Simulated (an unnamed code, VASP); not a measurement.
## One calculation of KRuN, two programs

```
CELL_PARAMETERS angstrom
2.78310 -1.61194 0.00000
2.78310 1.61194 0.00000
-1.85291 0.00000 5.48851
ATOMIC_POSITIONS crystal
Ru 0.42294 0.42294 0.54549
K 0.92771 0.92771 0.05918
N 0.73135 0.73135 0.46833
```

Change from the starting cell: volume scaled by 0.94.

Alike in both runs: task single point; functional PBE; k mesh 9 × 9 × 5; occupations fermi-dirac, width 0.05 eV; no spin polarisation.

|  | VASP | unnamed code |
| --- | --- | --- |
| version | VASP 6.6.1 | unnamed code |
| potentials or method | VASP PAW PBE potentials, release 64 (Ru_pv, K_sv, N) | unnamed-code PAW |
| plane-wave cutoff (eV) | 520 | 420 |
| valence electrons in the cell | 28 | 30 |

|  | VASP | unnamed code | unnamed code less VASP |
| --- | --- | --- | --- |
| gap on the k mesh at the Fermi level (eV) | 0.66 | 0.65 | -0.001 |
| least direct gap on the mesh (eV) | 1.35 | 1.35 | -0.005 |
| pressure (GPa) | 6.7 | 6.5 | -0.21 |
| largest component of the traceless stress (GPa) | 2.62 | 2.55 | -0.069 |
| rms of the force components (eV/Å) | 0.153 | 0.151 | -0.0026 |

Atom by atom the forces differ by 0.005 eV/Å (rms over components). The two sets of potentials don't hold the same shells in valence.

Caveats: an odd mesh through Γ misses points on the zone boundary, where band edges often lie (VASP); odd divisions of the mesh miss points on the zone boundary, where band edges often lie, so the gap on the mesh can be too wide (unnamed code).

Run times:

|  | VASP | unnamed code |
| --- | --- | --- |
| wall time | not given | 4.5 s |
| run on | 1 core | 2 threads |
| processor | AMD EPYC 7R43 (Zen 3) | Arm Neoverse V1 |
| launch command | `mpirun -np 1 vasp_std > vasp.out` | `dft run input.yaml --threads 2 --pin off --max-ram 5120MiB --backend cpu --events-out ev --progress --plain --runs-dir out` |

Each run was timed once on a host shared with other jobs, which can slow it. A time includes anything else that the run computed. The unnamed code was a development build. These times show the scale of the cost.
